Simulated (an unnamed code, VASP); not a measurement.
**Cross-check of Ni2P (P-62m) between VASP and the unnamed code**

Wanted: the spread between two codes on one cell, functional and k mesh. The cell is taken from a series of runs on this material, whose earlier steps may have relaxed, scaled, displaced or heated it; both programs get it as it stands.

Program: the unnamed code. Level of theory: plane waves, with VASP 6.6.1 beside it; PBEsol. Results are calculated unless marked as measured.

## (1) The structure

The structure is hexagonal, space group P-62m (No. 189). Conventional cell: a = 5.820 Å, b = 5.820 Å, c = 3.336 Å, α = 90.00°, β = 90.00°, γ = 120.00°. Ni has 5 P at 2.33 to 2.44 Å and 2 Ni at 2.59 Å nearest. Nearest to Ni lie 4 P at 2.19 to 2.25 Å and 4 Ni at 2.59 to 2.62 Å. Nearest to P lie 9 Ni at 2.19 to 2.44 Å. P has 9 Ni at 2.25 to 2.33 Å nearest. Farther neighbours are not listed.

Structure file:

```xyz
9
Lattice="5.8197 0.0000 0.0000 -2.9098 5.0400 0.0000 0.0000 0.0000 3.3358" Properties=species:S:1:pos:R:3 pbc="T T T"
Ni    3.4935    0.0000    1.6679
Ni   -1.7467    3.0254    1.6679
Ni    2.1538    3.7306    0.0000
Ni    5.0637    1.3094    0.0000
Ni    1.1631    2.0145    1.6679
Ni    1.5120    0.0000    0.0000
P     0.0000    3.3600    0.0000
P     0.0000    0.0000    1.6679
P     2.9098    1.6800    0.0000
```

## (2) VASP: relaxation of cell and atoms, PBEsol

The relaxed volume is the usual yardstick between codes: in a stiff, nearly cubic crystal its relative difference is about their pressure difference at one cell divided by the bulk modulus.

Lines of VASP's logs that name or quote its potential files are left out.

The input, INCAR:

```
SYSTEM = Ni2P
PREC = Accurate
ENCUT = 600
EDIFF = 1E-07
NELM = 120
ISMEAR = -1
SIGMA = 0.05
LREAL = .FALSE.
ALGO = Normal
GGA = PS
NBANDS = 46
LASPH = .TRUE.
LORBIT = 11
LWAVE = .FALSE.
LCHARG = .FALSE.
ISIF = 3
IBRION = 2
NSW = 80
EDIFFG = -0.005
GGA_COMPAT = .FALSE.
NELMIN = 4
KPAR = 2
```

The input, POSCAR:

```
Ni2P
1.0
    5.8196520000      0.0000000000      0.0000000000
   -2.9098260000      5.0399660000      0.0000000000
    0.0000000000      0.0000000000      3.3358240000
Ni P
6 3
Direct
    0.6002910483      0.0000000000      0.5000000000
    0.0000001381      0.6002911528      0.5000000000
    0.7401948244      0.7401948743      0.0000000000
    0.9999999501      0.2598051257      0.0000000000
    0.3997090846      0.3997090457      0.5000000000
    0.2598050536      0.0000000000      0.0000000000
    0.3333333995      0.6666667989      0.0000000000
    0.0000000000      0.0000000000      0.5000000000
    0.6666666997      0.3333333995      0.0000000000
```

The input, KPOINTS:

```
Automatic mesh
0
Gamma
8 8 12
0 0 0
```

The projector-augmented-wave data sets are Ni and P (PBE family, release 64).

Run with:

```console
> mpirun -np 2 vasp_std
```

Numbers of over 12 decimals in the logs are rounded to 6 here.

Log:

```text
[banner, memory and clock lines left out]
running    2 mpi-ranks, on    1 nodes
 distrk:  each k-point on    1 cores,    2 groups
 distr:  one band on    1 cores,    1 groups

 POSCAR found type information on POSCAR NiP
 POSCAR found :  2 types and       9 ions
|                                                                             |
|               ----> ADVICE to this user running VASP <----                  |
|                                                                             |
|     You enforced a specific xc type in the INCAR file but a different       |
|     [... a line on the potential file left out ...]
|     I HOPE YOU KNOW WHAT YOU ARE DOING!                                     |
|                                                                             |

 LDA part: xc-table for (Slater+PW92), standard interpolation
 POSCAR, INCAR and KPOINTS ok, starting setup
 FFT: planning ... GRIDC
 FFT: planning ... GRID_SOFT
 FFT: planning ... GRID
 WAVECAR not read
 entering main loop
       N       E                     dE             d eps       ncg     rms          rms(c)
DAV:   1     0.621114660704E+03    0.62111E+03   -0.36180E+04  6440   0.237E+03
DAV:   2     0.152635755728E+01   -0.61959E+03   -0.59964E+03  6440   0.474E+02
DAV:   3    -0.635898878895E+02   -0.65116E+02   -0.62532E+02  6692   0.180E+02
DAV:   4    -0.667413916287E+02   -0.31515E+01   -0.31126E+01  8094   0.355E+01
DAV:   5    -0.668445037474E+02   -0.10311E+00   -0.10298E+00  7818   0.621E+00    0.309E+01
DAV:   6    -0.664109478237E+02    0.43356E+00   -0.12236E+02  7708   0.127E+02    0.252E+01
DAV:   7    -0.591305785269E+02    0.72804E+01   -0.34071E+01  7076   0.822E+01    0.857E+00
DAV:   8    -0.603134963123E+02   -0.11829E+01   -0.78839E+00  9300   0.531E+01    0.121E+01
DAV:   9    -0.593379214564E+02    0.97557E+00   -0.28779E+00  9336   0.434E+01    0.303E+00
DAV:  10    -0.592423231353E+02    0.95598E-01   -0.37678E-01  8934   0.925E+00    0.117E+00
DAV:  11    -0.592371051752E+02    0.52180E-02   -0.86465E-02  8924   0.239E+00    0.507E-01
DAV:  12    -0.592373889746E+02   -0.28380E-03   -0.80149E-03  7168   0.798E-01    0.290E-01
DAV:  13    -0.592370359131E+02    0.35306E-03   -0.37263E-03  8568   0.800E-01    0.111E-01
DAV:  14    -0.592369376793E+02    0.98234E-04   -0.88372E-04  7864   0.439E-01    0.328E-02
DAV:  15    -0.592369370639E+02    0.61538E-06   -0.37505E-05  7878   0.677E-02    0.179E-02
DAV:  16    -0.592369345794E+02    0.24845E-05   -0.45687E-06  9090   0.117E-02    0.835E-03
DAV:  17    -0.592369342228E+02    0.35660E-06   -0.65999E-07  6466   0.108E-02    0.458E-03
DAV:  18    -0.592369340203E+02    0.20250E-06   -0.18834E-07  4424   0.360E-03    0.198E-03
DAV:  19    -0.592369340544E+02   -0.34091E-07   -0.20033E-07  4884   0.224E-03
   1 F= -.59236934E+02 E0= -.59213382E+02  d E =-.592369E+02
[... from here on, the cycles between the ionic steps are left out ...]
   2 F= -.59235588E+02 E0= -.59212711E+02  d E =0.134602E-02
   3 F= -.59242860E+02 E0= -.59219630E+02  d E =-.592575E-02
   4 F= -.59242858E+02 E0= -.59219635E+02  d E =-.592383E-02
   5 F= -.59243095E+02 E0= -.59219884E+02  d E =-.237118E-03
   6 F= -.59243121E+02 E0= -.59219915E+02  d E =-.262675E-03
   7 F= -.59243148E+02 E0= -.59219945E+02  d E =-.277010E-04
   8 F= -.59243146E+02 E0= -.59219943E+02  d E =-.253654E-04
   9 F= -.59243148E+02 E0= -.59219945E+02  d E =-.275229E-04
 curvature:  -0.09 expect dE=-0.395E-05 dE for cont linesearch -0.510E-07
 trial: gam= 0.83498 g(F)=  0.554E-05 g(S)=  0.408E-04 ort =-0.627E-05 (trialstep = 0.804E+00)
 search vector abs. value=  0.816E-04
 bond charge predicted
       N       E                     dE             d eps       ncg     rms          rms(c)
DAV:   1    -0.592433064659E+02   -0.15836E-03   -0.94162E-03  7174   0.636E-01    0.107E-01
DAV:   2    -0.592432797391E+02    0.26727E-04   -0.17641E-03  7198   0.606E-01    0.899E-02
DAV:   3    -0.592432312992E+02    0.48440E-04   -0.76697E-04  7128   0.669E-01    0.884E-02
DAV:   4    -0.592431655437E+02    0.65755E-04   -0.20083E-04  7610   0.375E-01    0.208E-02
DAV:   5    -0.592431649384E+02    0.60525E-06   -0.63360E-05  7672   0.650E-02    0.160E-02
DAV:   6    -0.592431613553E+02    0.35832E-05   -0.13812E-05  7328   0.464E-02    0.434E-03
DAV:   7    -0.592431614016E+02   -0.46368E-07   -0.19000E-06  9070   0.140E-02    0.187E-03
DAV:   8    -0.592431613501E+02    0.51507E-07   -0.11274E-07  3682   0.674E-03
  10 F= -.59243161E+02 E0= -.59219986E+02  d E =-.132657E-04
 trial-energy change:   -0.000013  1 .order   -0.000016   -0.000033    0.000001
 step:   0.7641(harm=  0.7829)  dis= 0.00044  next Energy=   -59.243161 (dE=-0.133E-04)
 reached required accuracy - stopping structural energy minimisation
```

From OUTCAR (step 2):

```text
ion  position               nearest neighbor table
   1  0.600  0.000  0.500-   8 2.33   7 2.44   7 2.44   9 2.44   9 2.44   6 2.59   6 2.59   4 2.64
                             3 2.64   4 2.64   3 2.64   2 3.08   5 3.08   5 3.08   2 3.08
   2  0.000  0.600  0.500-   8 2.33   7 2.44   7 2.44   9 2.44   9 2.44   4 2.59   4 2.59   6 2.64
                             6 2.64   3 2.64   3 2.64   1 3.08   5 3.08   5 3.08   1 3.08
   3  0.740  0.740  0.000-   7 2.19   9 2.19   8 2.25   8 2.25   5 2.59   5 2.59   4 2.62   6 2.62
                             1 2.64   1 2.64   2 2.64   2 2.64
   4  1.000  0.260  0.000-   9 2.19   7 2.19   8 2.25   8 2.25   2 2.59   2 2.59   3 2.62   6 2.62
                             1 2.64   1 2.64   5 2.64   5 2.64
   5  0.400  0.400  0.500-   8 2.33   9 2.44   9 2.44   7 2.44   7 2.44   3 2.59   3 2.59   6 2.64
                             6 2.64   4 2.64   4 2.64   1 3.08   1 3.08   2 3.08   2 3.08
   6  0.260  0.000  0.000-   7 2.19   9 2.19   8 2.25   8 2.25   1 2.59   1 2.59   4 2.62   3 2.62
                             2 2.64   2 2.64   5 2.64   5 2.64
   7  0.333  0.667  0.000-   3 2.19   6 2.19   4 2.19   1 2.44   1 2.44   2 2.44   2 2.44   5 2.44
                             5 2.44
   8  0.000  0.000  0.500-   6 2.25   6 2.25   3 2.25   3 2.25   4 2.25   4 2.25   2 2.33   1 2.33
                             5 2.33
   9  0.667  0.333  0.000-   3 2.19   4 2.19   6 2.19   5 2.44   5 2.44   1 2.44   1 2.44   2 2.44
                             2 2.44

  LATTYP: Found a hexagonal cell.
 ALAT       =     5.8196520000
 C/A-ratio  =     0.5731999095

 Subroutine GETGRP returns: Found 12 space group operations
 (whereof 12 operations were pure point group operations)

The static configuration has the point symmetry D_3h.

 Found     70 irreducible k-points:

   k-points           NKPTS =     70   k-points in BZ     NKDIM =     70   number of bands    NBANDS=     46

   dimension x,y,z NGX =    48 NGY =   48 NGZ =   28
   dimension x,y,z NGXF=    96 NGYF=   96 NGZF=   56

   ENCUT  =  600.0 eV  44.10 Ry    6.64 a.u.  11.62 11.62  6.66*2*pi/ulx,y,z

   NELECT =      75.0000    total number of electrons

 k-points in reciprocal lattice and weights: Automatic mesh
   0.00000000  0.00000000  0.00000000       0.001
   0.12500000  0.00000000  0.00000000       0.008
   0.25000000  0.00000000  0.00000000       0.008
   0.37500000  0.00000000  0.00000000       0.008
   0.50000000  0.00000000  0.00000000       0.004
   0.12500000  0.12500000  0.00000000       0.008
   0.25000000  0.12500000  0.00000000       0.016
   0.37500000  0.12500000  0.00000000       0.016
   0.25000000  0.25000000  0.00000000       0.008
[...]
0.25000000  0.25000000  0.50000000       0.008
   0.37500000  0.25000000  0.50000000       0.008

 average (electrostatic) potential at core
       1 -79.9794       2 -79.9794       3 -80.4681       4 -80.4681       5 -79.9794
       6 -80.4681       7 -78.0423       8 -78.3228       9 -78.0423

 E-fermi :  11.5541

 k-point     1 :       0.0000    0.0000    0.0000
  band No.  band energies     occupation
    ...
     34      10.0145      2.00000
     35      10.0145      2.00000
     36      10.1943      2.00000
     37      10.3230      2.00000
     38      10.3230      2.00000
     39      14.0330      0.00000
     40      14.0330      0.00000
     41      14.1211      0.00000
     42      14.5260      0.00000
     43      15.0987      0.00000
    ...

 k-point     2 :       0.1250    0.0000    0.0000
  band No.  band energies     occupation
    ...
     34      10.0063      2.00000
     35      10.0698      2.00000
     36      10.3150      2.00000
     37      10.4396      2.00000
     38      10.5024      2.00000
     39      13.5729      0.00000
     40      13.8291      0.00000
     41      14.0713      0.00000
     42      14.4083      0.00000
     43      15.4813      0.00000
    ...

 k-point     3 :       0.2500    0.0000    0.0000
  band No.  band energies     occupation
    ...
     34      10.1362      2.00000
     35      10.1846      2.00000
     36      10.3006      2.00000
     37      10.6982      2.00000
     38      11.0550      1.99991
     39      12.8708      0.00000
     40      13.2854      0.00000
     41      13.8147      0.00000
     42      14.1800      0.00000
     43      15.9711      0.00000
    ...

  Total       -0.0210735     -0.0210735     -0.0189964      0.0000000      0.0000000      0.0000000
  in kB       -0.3483682     -0.3483681     -0.3140326      0.0000000      0.0000000      0.0000000
  external PRESSURE =      -0.3369230 kB  Pullay stress =       0.0000000 kB

  energy-cutoff  :      600.00
  volume of cell :       96.92
      direct lattice vectors                 reciprocal lattice vectors
     5.807191271  0.000000000  0.000000000     0.172200286  0.099419891 -0.000000000
    -2.903595635  5.029174695 -0.000000000    -0.000000000  0.198839782 -0.000000000
     0.000000000  0.000000000  3.318526390    -0.000000000  0.000000000  0.301338571

 POSITION                                       TOTAL-FORCE (eV/Angst)
 -----------------------------------------------------------------------------------
      3.48492      0.00000      1.65926         0.001606     -0.000000      0.000000
     -1.74246      3.01803      1.65926        -0.000803      0.001391     -0.000000
      2.15047      3.72473     -0.00000         0.001780      0.003083     -0.000000
      5.05407      1.30444     -0.00000         0.001780     -0.003083      0.000000
      1.16114      2.01115      1.65926        -0.000803     -0.001391      0.000000
      1.50624      0.00000      3.31853        -0.003560     -0.000000     -0.000000
      0.00000      3.35278     -0.00000        -0.000000     -0.000000      0.000000
      0.00000      0.00000      1.65926        -0.000000     -0.000000      0.000000
      2.90360      1.67639     -0.00000        -0.000000     -0.000000      0.000000
 -----------------------------------------------------------------------------------
    total drift:                               -0.000028     -0.000002      0.000001

  FREE ENERGIE OF THE ION-ELECTRON SYSTEM (eV)
  ---------------------------------------------------
  free  energy   TOTEN  =       -59.2431613501 eV

  energy  without entropy=      -59.1968115544  energy(sigma->0) =      -59.21998645

 reached required accuracy - stopping structural energy minimisation

 total charge
# of ion       s       p       d       tot
------------------------------------------
    1        0.399   0.509   8.484   9.393
    2        0.399   0.509   8.484   9.393
    3        0.489   0.687   8.532   9.708
    4        0.489   0.687   8.532   9.708
    5        0.399   0.509   8.484   9.393
    6        0.489   0.687   8.532   9.708
    7        1.001   1.440   0.000   2.441
    8        0.978   1.479   0.000   2.457
    9        1.001   1.440   0.000   2.441
--------------------------------------------------
tot          5.644   7.949  51.049  64.642

[... 3 further parts left out ...]
```

This run has no spin polarisation, so a moment on Ni, if there is one, isn't seen. Its electron count is odd, so without a moment it is a metal by construction. The run keeps the 12 symmetry operations of its start, so it cannot find a distortion of lower symmetry.

(Part 1 of 2 ends here.)

[Lines on the potential files, build, host, timing and source positions are cut from VASP's logs without a mark.]

[Logs are printed without paths, hosts, clocks, repeated set-up lines and the standing remarks that a program may print on its own settings, such as how far it seeks lower states.]

[Hosts, paths, dates, database ids (printed as entryN), source tags and the programs' standing remarks are cut or masked in the printed files.]

[VASP runs that did not converge can be left out without a line of their own.]
